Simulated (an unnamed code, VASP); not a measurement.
# TiO2: VASP beside the unnamed code

Wanted: the spread between two codes on one cell, functional and k mesh. The cell is taken from a series of runs on this material, whose earlier steps may have relaxed, scaled, displaced or heated it; both programs get it as it stands.

Program: the unnamed code. Level of theory: plane waves, with VASP 6.6.1 beside it; PBEsol, DFT+U. Results are calculated unless marked as measured.

### 1. Starting point

The cell holds 96 atoms: 32 Ti and 64 O. Its edges and angles: a = 9.077 Å, b = 10.990 Å, c = 9.758 Å, α = 90.0°, β = 90.0°, γ = 90.0°. It derives from TiO2 (TiO2 (Pbcn)). Nearest the centre at fractional (0.500, 0.500, 0.750): O94 at 1.30 Å, O43 at 1.31 Å, Ti32 at 1.53 Å, Ti22 at 1.54 Å, O74 at 2.39 Å, O63 at 2.41 Å, O61 at 2.51 Å, O76 at 2.53 Å. The cell carries charge −1.

### 2. The unnamed code: single point, PBEsol, DFT+U

The unnamed code runs on its PAW soft_1 files.

A single point takes one fixed geometry, so differences don't come from the geometry; what else differs is listed under the comparison.

input.yaml reads:

```yaml
crystal:
  lattice:
    - [9.07692266, 0.0, 0.0]
    - [0.0, 10.99029839, 0.0]
    - [0.0, 0.0, 9.75820543]
  atoms:
    - { symbol: Ti, position: [0.249975, 0.33525, 0.375512] }
    - { symbol: Ti, position: [-0.000513, 0.413524, 0.124789] }
[... 2 atom lines left out ...]
    - { symbol: O, position: [0.363946, 0.306429, 0.041233] }
[... 1 atom line left out ...]
    - { symbol: O, position: [0.386052, 0.441962, 0.291275] }
[... 3 atom lines left out ...]
    - { symbol: O, position: [0.385787, 0.056914, 0.040403] }
[... 1 atom line left out ...]
    - { symbol: Ti, position: [0.250586, 0.335966, 0.874765] }
[... 1 atom line left out ...]
    - { symbol: Ti, position: [0.250157, 0.16503, 0.623769] }
[... 1 atom line left out ...]
    - { symbol: O, position: [0.3608, 0.304793, 0.5389] }
    - { symbol: O, position: [0.113065, 0.44221, 0.959644] }
[... 2 atom lines left out ...]
    - { symbol: O, position: [0.363857, 0.192321, 0.790228] }
    - { symbol: O, position: [0.114024, 0.057102, 0.709182] }
    - { symbol: O, position: [0.385901, 0.056844, 0.540424] }
[... 3 atom lines left out ...]
    - { symbol: Ti, position: [0.250282, 0.663555, 0.125044] }
    - { symbol: Ti, position: [-0.000376, 0.585771, 0.374534] }
    - { symbol: O, position: [0.363971, 0.807067, 0.04023] }
[... 1 atom line left out ...]
    - { symbol: O, position: [0.385817, 0.942561, 0.290316] }
    - { symbol: O, position: [0.13553, 0.807507, 0.209329] }
    - { symbol: O, position: [0.363888, 0.693023, 0.290205] }
    - { symbol: O, position: [0.11361, 0.557101, 0.209523] }
    - { symbol: O, position: [0.383659, 0.556211, 0.044089] }
[... 5 atom lines left out ...]
    - { symbol: O, position: [0.363454, 0.808146, 0.540144] }
    - { symbol: O, position: [0.113945, 0.941985, 0.959527] }
    - { symbol: O, position: [0.385758, 0.942865, 0.790492] }
    - { symbol: O, position: [0.134851, 0.807924, 0.708891] }
    - { symbol: O, position: [0.361893, 0.694799, 0.789353] }
[... 3 atom lines left out ...]
    - { symbol: Ti, position: [0.749438, 0.336026, 0.375143] }
[... 5 atom lines left out ...]
    - { symbol: O, position: [0.886249, 0.442456, 0.290141] }
[... 1 atom line left out ...]
    - { symbol: O, position: [0.864158, 0.191673, 0.290163] }
[... 3 atom lines left out ...]
    - { symbol: Ti, position: [0.748958, 0.334887, 0.873726] }
    - { symbol: Ti, position: [0.499069, 0.4165, 0.623212] }
    - { symbol: Ti, position: [0.749013, 0.165565, 0.626758] }
    - { symbol: Ti, position: [0.499629, 0.085607, 0.874853] }
[... 1 atom line left out ...]
    - { symbol: O, position: [0.614544, 0.441237, 0.960442] }
[... 5 atom lines left out ...]
    - { symbol: O, position: [0.635871, 0.191592, 0.959895] }
    - { symbol: Ti, position: [0.75001, 0.835064, 0.375071] }
    - { symbol: Ti, position: [0.499605, 0.914082, 0.124807] }
    - { symbol: Ti, position: [0.748983, 0.66434, 0.123569] }
    - { symbol: Ti, position: [0.500457, 0.585246, 0.374824] }
[... 3 atom lines left out ...]
    - { symbol: O, position: [0.635701, 0.807605, 0.209475] }
[... 5 atom lines left out ...]
    - { symbol: Ti, position: [0.499934, 0.914107, 0.624965] }
    - { symbol: Ti, position: [0.749519, 0.663548, 0.625331] }
    - { symbol: Ti, position: [0.498868, 0.583515, 0.874814], spin: 1.0 }
[... 3 atom lines left out ...]
    - { symbol: O, position: [0.635699, 0.807059, 0.709397] }
    - { symbol: O, position: [0.864324, 0.692445, 0.790571] }
    - { symbol: O, position: [0.616546, 0.556701, 0.707344] }
    - { symbol: O, position: [0.886452, 0.557521, 0.540374] }
    - { symbol: O, position: [0.637551, 0.694577, 0.960031] }
total_charge: -1
basis:
  ecutwfc: 420
  xc_grid: 2
hamiltonian:
  xc: pbesol
  hubbard:
    sites: [{ species: Ti, l: d, u_eff: 4.5 }]
    projectors: ortho-atomic
  pseudopotentials: { kind: paw, paw: { folder: soft_1 }, xc_functional: pbe }
kpoints:
  mp_grid: { grid: [1, 1, 1] }
magnetization:
  spin_polarized: true
  initial_magnetization: 1
  spin_locking: { lock_magnetization: hard }
scf:
  occupations: { method: fermi_dirac, width: 0.01 }
  max_iter: 120
  lower_state_search: "off"
output:
  forces: true
  eigenvalues: true
  eigenstates: { localisation: true }
checkpoint:
  read: "../B.x0500.run"
  write: "../B.x0375.run"
  compress: false
  write_wavefunctions: true
  write_every: 100000
```

On the command line:

```sh
$ dft run input.yaml --threads 32 --pin off --max-ram 84787MiB --backend cuda --events-out ev --progress --plain --runs-dir out --max-vram 78GiB
```

Numbers of over 12 decimals in the logs are rounded to 6 here.

The program printed:

```text
Warning: checkpoint.read: the run can stay near the saved state's solution: 96 site(s) moved relative to the saved geometry (max |Δs| = 1.315e-3 fractional); the SCF starts from the saved state under `checkpoint.density_extrapolation: transplant`, in force with no word given; its orbitals are not used off its sites. A run without `checkpoint.read` takes nothing of the state. A lower free energy from it at the same po
Engine: dft, aarch64-unknown-linux-gnu
Pseudopotentials: kind: paw
Pseudopotential: Ti, paw, valence charge 12, recommended cutoff 420 eV (normal), soft_1/Ti.paw
Pseudopotential: O, paw, valence charge 6, recommended cutoff 420 eV (normal), soft_1/O.paw
Functional definition: PBEsol
  exchange = pbesol_x
  correlation = pbesol_c
device memory: the entry about to start is reckoned to put 6.7 GiB on a device that reports 172.4 GiB free (of which the cap on the GPU budget leaves the run 78.0 GiB)
GPU FFT provider: cuFFT
GPU libraries: cuBLAS 13.8.1, cuFFT 12.4.0, cuSOLVER 12.3.2
GPU matrix products: emulated (plane waves: as basis.precision tells), large ones in fixed point in workspaces of 1.00 GiB
Crystal: 96 atoms, lattice volume = 973.460 Å³
Basis set: ecut = 420 eV, 19055 PW (Γ), exchange–correlation on 128×150×144 points (8 copies of the dense FFT grid, shifted against one another)
Bands: 481, of which v1, the nominal top of the filled ones, is band 385 counted from 1 (384 counted from 0)
Symmetry: 1 space group operations
Space group: P1 (ITA 1), of the structure as read, at distance tolerance 9.9e-5 Å
Magnetic group: BNS 1.1 (UNI 1), of the structure as read, at distance tolerance 9.9e-5 Å
k-points: 1
Non-local potential: Ti, projectors of the file, l = 0: 3, l = 1: 2, l = 2: 3, l = 3: 1
Non-local potential: O, projectors of the file, l = 0: 2, l = 1: 2, l = 2: 1
PAW form: soft (Blöchl's): semilocal exchange-correlation on the pseudo side does not see the compensation charge
PAW frozen core: Ti, regenerated for the run's functional, and the local potential with it (the file was generated under x = pbe(κ = 0.804, μ = 0.219515), c = pbe(β = 0.066725))
PAW frozen core: O, regenerated for the run's functional, and the local potential with it (the file was generated under x = pbe(κ = 0.804, μ = 0.219515), c = pbe(β = 0.066725))
PAW one-centre angular grid: Ti, 590 points (default); XC on 64 Gauss nodes
PAW one-centre angular grid: O, 110 points (default); XC on 64 Gauss nodes
Initial density: read from a saved state, or passed on in memory by an earlier SCF of this step, an earlier step, the calling program or the single point that the run made first, carried with its atoms to this geometry
Starting moments: Σ|m| = 1 μB on 1 of 96 sites; this step starts from the density that it was given
Initial wavefunctions: pseudopotential atomic-orbital guess
GPU buffer pool allocated for 345600 grid points (all kernels)
GPU transforms: local potential and band sums: pruned to the plane-wave sphere, on 64×75×72
Functional: x = pbesol(κ = 0.804, μ = 0.123457), c = pbesol(β = 0.046)
iter 1 solved again at ethr=1.21e-6 eV; its pass at ethr=3.10e-3 eV (dr2=9.27e-3 eV) is discarded
SCF iter   1: F=—  HF=-115062.458938 eV  |Δ(HF+E_count)|=         —  Δρ=4.05e-4 (↑3.76e-4 ↓4.05e-4)  dr2=9.32e-3  dr2_m=8.65e-5  M=1.000 μB ∫|m|=1.221 μB  Hψ=5757
preconditioner: auto → Resta (q_TF=auto, 2.623 Å⁻¹)  ε∞=8.4  [insulator: Δε(μ)=0.892 eV  Ē_g=9.934 eV  σ=0.010 eV  W_gap=1.00  n_scr=282 (ndim 8)  ℏωp=27.0 eV  f_vac=0.013  D(μ)=0.00/eV (n_scr^D=0)  ε∞_Penn≈8.4]
spin=Collinear: Resta preconditioning applied to the charge; magnetization (m = ρ↑ − ρ↓) channel mixes plain (no charge-response kernel on spin).
SCF iter   2: F=—  HF=-115062.463563 eV  |Δ(HF+E_count)|=   4.62e-3  Δρ=2.69e-4 (↑2.69e-4 ↓2.66e-4)  dr2=3.39e-3  dr2_m=9.61e-5  M=1.000 μB ∫|m|=1.223 μB  Hψ=1155
SCF iter   3: F=—  HF=-115062.457803 eV  |Δ(HF+E_count)|=   5.76e-3  Δρ=1.39e-4 (↑1.39e-4 ↓9.42e-5)  dr2=3.17e-4  dr2_m=4.72e-5  M=1.000 μB ∫|m|=1.228 μB  Hψ=1768
SCF iter   4: F=—  HF=-115062.457907 eV  |Δ(HF+E_count)|=   1.04e-4  Δρ=7.58e-5 (↑7.58e-5 ↓4.78e-5)  dr2=1.14e-4  dr2_m=7.68e-6  M=1.000 μB ∫|m|=1.235 μB  Hψ=1731
SCF iter   5: F=—  HF=-115062.464676 eV  |Δ(HF+E_count)|=   6.77e-3  Δρ=2.55e-5 (↑2.55e-5 ↓2.00e-5)  dr2=9.78e-6  dr2_m=2.18e-6  M=1.000 μB ∫|m|=1.238 μB  Hψ=1729
SCF iter   6: F=—  HF=-115062.464683 eV  |Δ(HF+E_count)|=   7.40e-6  Δρ=1.39e-5 (↑1.39e-5 ↓9.14e-6)  dr2=3.08e-6  dr2_m=3.85e-7  M=1.000 μB ∫|m|=1.240 μB  Hψ=1732
SCF iter   7: F=—  HF=-115062.464686 eV  |Δ(HF+E_count)|=   2.64e-6  Δρ=1.14e-5 (↑1.14e-5 ↓6.39e-6)  dr2=1.69e-6  dr2_m=2.36e-7  M=1.000 μB ∫|m|=1.241 μB  Hψ=1685
SCF iter   8: F=—  HF=-115062.464689 eV  |Δ(HF+E_count)|=   3.62e-6  Δρ=1.00e-5 (↑1.00e-5 ↓4.49e-6)  dr2=1.03e-6  dr2_m=1.90e-7  M=1.000 μB ∫|m|=1.242 μB  Hψ=1732
SCF iter   9: F=—  HF=-115062.464693 eV  |Δ(HF+E_count)|=   3.50e-6  Δρ=9.21e-6 (↑9.21e-6 ↓2.98e-6)  dr2=6.42e-7  dr2_m=1.76e-7  M=1.000 μB ∫|m|=1.242 μB  Hψ=1898
[...]
SCF iter  18: F=-115062.464731 eV  HF=-115062.464731 eV  |Δ(HF+E_count)|=   3.30e-7  Δρ=2.40e-6 (↑2.40e-6 ↓5.99e-7)  dr2=3.25e-8  dr2_m=1.27e-8  M=1.000 μB ∫|m|=1.243 μB  Hψ=2987
iter 19 did not close the SCF: its close was put off for a magnetic moment that had not settled (scf_convergence_deferred on its scf_iter line)
SCF iter  19: F=-115062.464731 eV  HF=-115062.464731 eV  |Δ(HF+E_count)|=   2.68e-7  Δρ=2.30e-6 (↑2.30e-6 ↓5.02e-7)  dr2=2.83e-8  dr2_m=1.14e-8  M=1.000 μB ∫|m|=1.243 μB  Hψ=2959
iter 20 did not close the SCF: its close was put off for a magnetic moment that had not settled (scf_convergence_deferred on its scf_iter line)
SCF iter  20: F=-115062.464733 eV  HF=-115062.464733 eV  |Δ(HF+E_count)|=   1.62e-6  Δρ=2.03e-6 (↑2.03e-6 ↓9.76e-7)  dr2=4.24e-8  dr2_m=8.62e-9  M=1.000 μB ∫|m|=1.243 μB  Hψ=3601
iter 21 did not close the SCF: its close was put off for a magnetic moment that had not settled (scf_convergence_deferred on its scf_iter line)
SCF iter  21: F=-115062.464735 eV  HF=-115062.464735 eV  |Δ(HF+E_count)|=   2.46e-6  Δρ=1.62e-6 (↑1.62e-6 ↓1.20e-6)  dr2=4.92e-8  dr2_m=6.24e-9  M=1.000 μB ∫|m|=1.243 μB  Hψ=3969
iter 22 did not close the SCF: its close was put off for a magnetic moment that had not settled (scf_convergence_deferred on its scf_iter line)
SCF iter  22: F=-115062.464736 eV  HF=-115062.464736 eV  |Δ(HF+E_count)|=   2.78e-7  Δρ=1.10e-6 (↑1.08e-6 ↓1.10e-6)  dr2=3.37e-8  dr2_m=1.84e-9  M=1.000 μB ∫|m|=1.242 μB  Hψ=3602
SCF iter  23: F=-115062.464736 eV  HF=-115062.464736 eV  |Δ(HF+E_count)|=   1.03e-9  Δρ=5.61e-7 (↑5.61e-7 ↓3.81e-7)  dr2=6.69e-9  dr2_m=3.00e-10  M=1.000 μB ∫|m|=1.242 μB  Hψ=2676
SCF 1 converged in 23 iterations: F = -115062.464736 eV  dr2 = 6.69e-9
  greatest PAW one-centre occupation: 0.999 electrons in one spin orbital (limit 2), on the Ti atom at site 87 (counted from 0), in its partial waves of l = 0
SCF converged after 23 iterations
Stability checked in part: among states of this total moment the steps that led to this state did not find it unstable. No probe was made; neither looks for a lower state of another moment (fixed_total_moment; see scf.lower_state_search)
Magnetization: 1.0000 μB (385.0000 up, 384.0000 down)
Absolute magnetization: 1.2380 μB (∫|ρ↑−ρ↓|, with the PAW one-centre terms)
Spin contamination: 0.0079 ħ² per cell (⟨S²⟩ above its minimum at these occupations)
Per-site moments (μB) at R_I (Å): [(0.00108628, 0.780133), (0.000366996, 0.778566), (0.000594354, 0.780356), (0.000302015, 0.777763), (-0.00135546, 0.781038), (-0.00014812, 0.781245), (-0.000104047, 0.780133), (-0.000240864, 0.780627), (-3.291439
Free energy (F): -115062.464736 eV
Harris-Foulkes:  -115062.464736 eV  (|F-HF|=4.96e-9)
Internal energy: -115062.464736 eV  (E = F + TS)
E sigma→0 (E₀):  -115062.464736 eV
Fermi energy:    11.907920 (↑ 11.907995, ↓ 10.890156) eV
--- Per-component energies (eV) ---
  E_band       = -5996.701357
  E_kinetic    = 19711.945962
  E_local      = -49158.792135  (includes V_loc(G=0)·N_el)
  E_nonlocal   = 5203.297627
  E_hartree    = 18426.775673
  E_xc         = -8259.893898
  E_vxc        = -10508.272853  (∫ρ·V_xc dr)
  E_hubbard    = 114.391209  (on-site DFT+U / exact-exchange correction)
  E_vhub       = 78.191878  (the Hubbard potential's part of the band-sum identity)
  E_paw        = -42505.603014  (= ΣΔE_a)
  E_vpaw       = -8176.671943  (= ΣTr[D̂ρ^β])
  E_aug_tail   = 0.047644  (compensation charges beyond the density's cutoff)
  E_ewald      = -58601.352535
  E_core_change = 6.718731  (= ΣΔE_core)
  E_smearing   = -0.000000  (= −TS)
  E_closure    = -0.000000  (closes the sum)
  E_deformation_potential = -19.303685  (in the stress; not in F)
  Σ components = -115062.464736   (vs F -115062.464736, Δ=0.00e0)
--- Forces (eV/Å), atoms counted from 1 ---
  atom   1  Ti    -0.28774450     0.10047596    -0.51074193
  atom   2  Ti     0.02696207     0.20610373    -0.09515011
  atom   3  Ti     0.00474218    -0.05176873    -0.07819884
  atom   4  Ti     0.02815053    -0.16248920    -0.08479972
  atom   5  O     -0.06573987    -0.08686476    -0.04799273
  atom   6  O      0.09754168    -0.09784117     0.01571161
  [... 90 more lines of this table ...]
  max |Σ_I F_I| component: 2.41e-5 eV/Å
--- Band table (eV) ---
  k-point 0 ↑: bands = ["-48.5169", "-48.0547", "-48.0367", "-48.0093", "-48.0057", "-48.0012", "-48.0004", "-47.9776", "-47.9721", "-47.9606", "-47.9543", "-47.9492", "-47.9334", "-47.9311", "-47.923
  k-point 0 ↓: bands = ["-48.4900", "-48.0544", "-48.0357", "-48.0085", "-48.0043", "-48.0010", "-47.9995", "-47.9766", "-47.9717", "-47.9601", "-47.9534", "-47.9486", "-47.9328", "-47.9261", "-47.922
Occupation matrices written to <dir>
```

Run time: 3.4 s. Hardware: 1 × NVIDIA GB200 (shared by up to 2 runs) with 32 threads of Arm Neoverse V2, shared host; peak memory 1.4 GiB.

In the SCF lines HF is the Harris–Foulkes energy and dr2 the Hartree energy of the density residual, in eV; the loop may stop once dr2 is under the threshold and the program's other checks hold. Hψ counts applications of the Hamiltonian.

(Continued in part 2 of 2.)

[Lines on the potential files, build, host, timing and source positions are cut from VASP's logs without a mark.]

[Logs are printed without paths, hosts, clocks, repeated set-up lines and the standing remarks that a program may print on its own settings, such as how far it seeks lower states.]

[Hosts, paths, dates, database ids (printed as entryN), source tags and the programs' standing remarks are cut or masked in the printed files.]

[VASP runs that did not converge can be left out without a line of their own.]
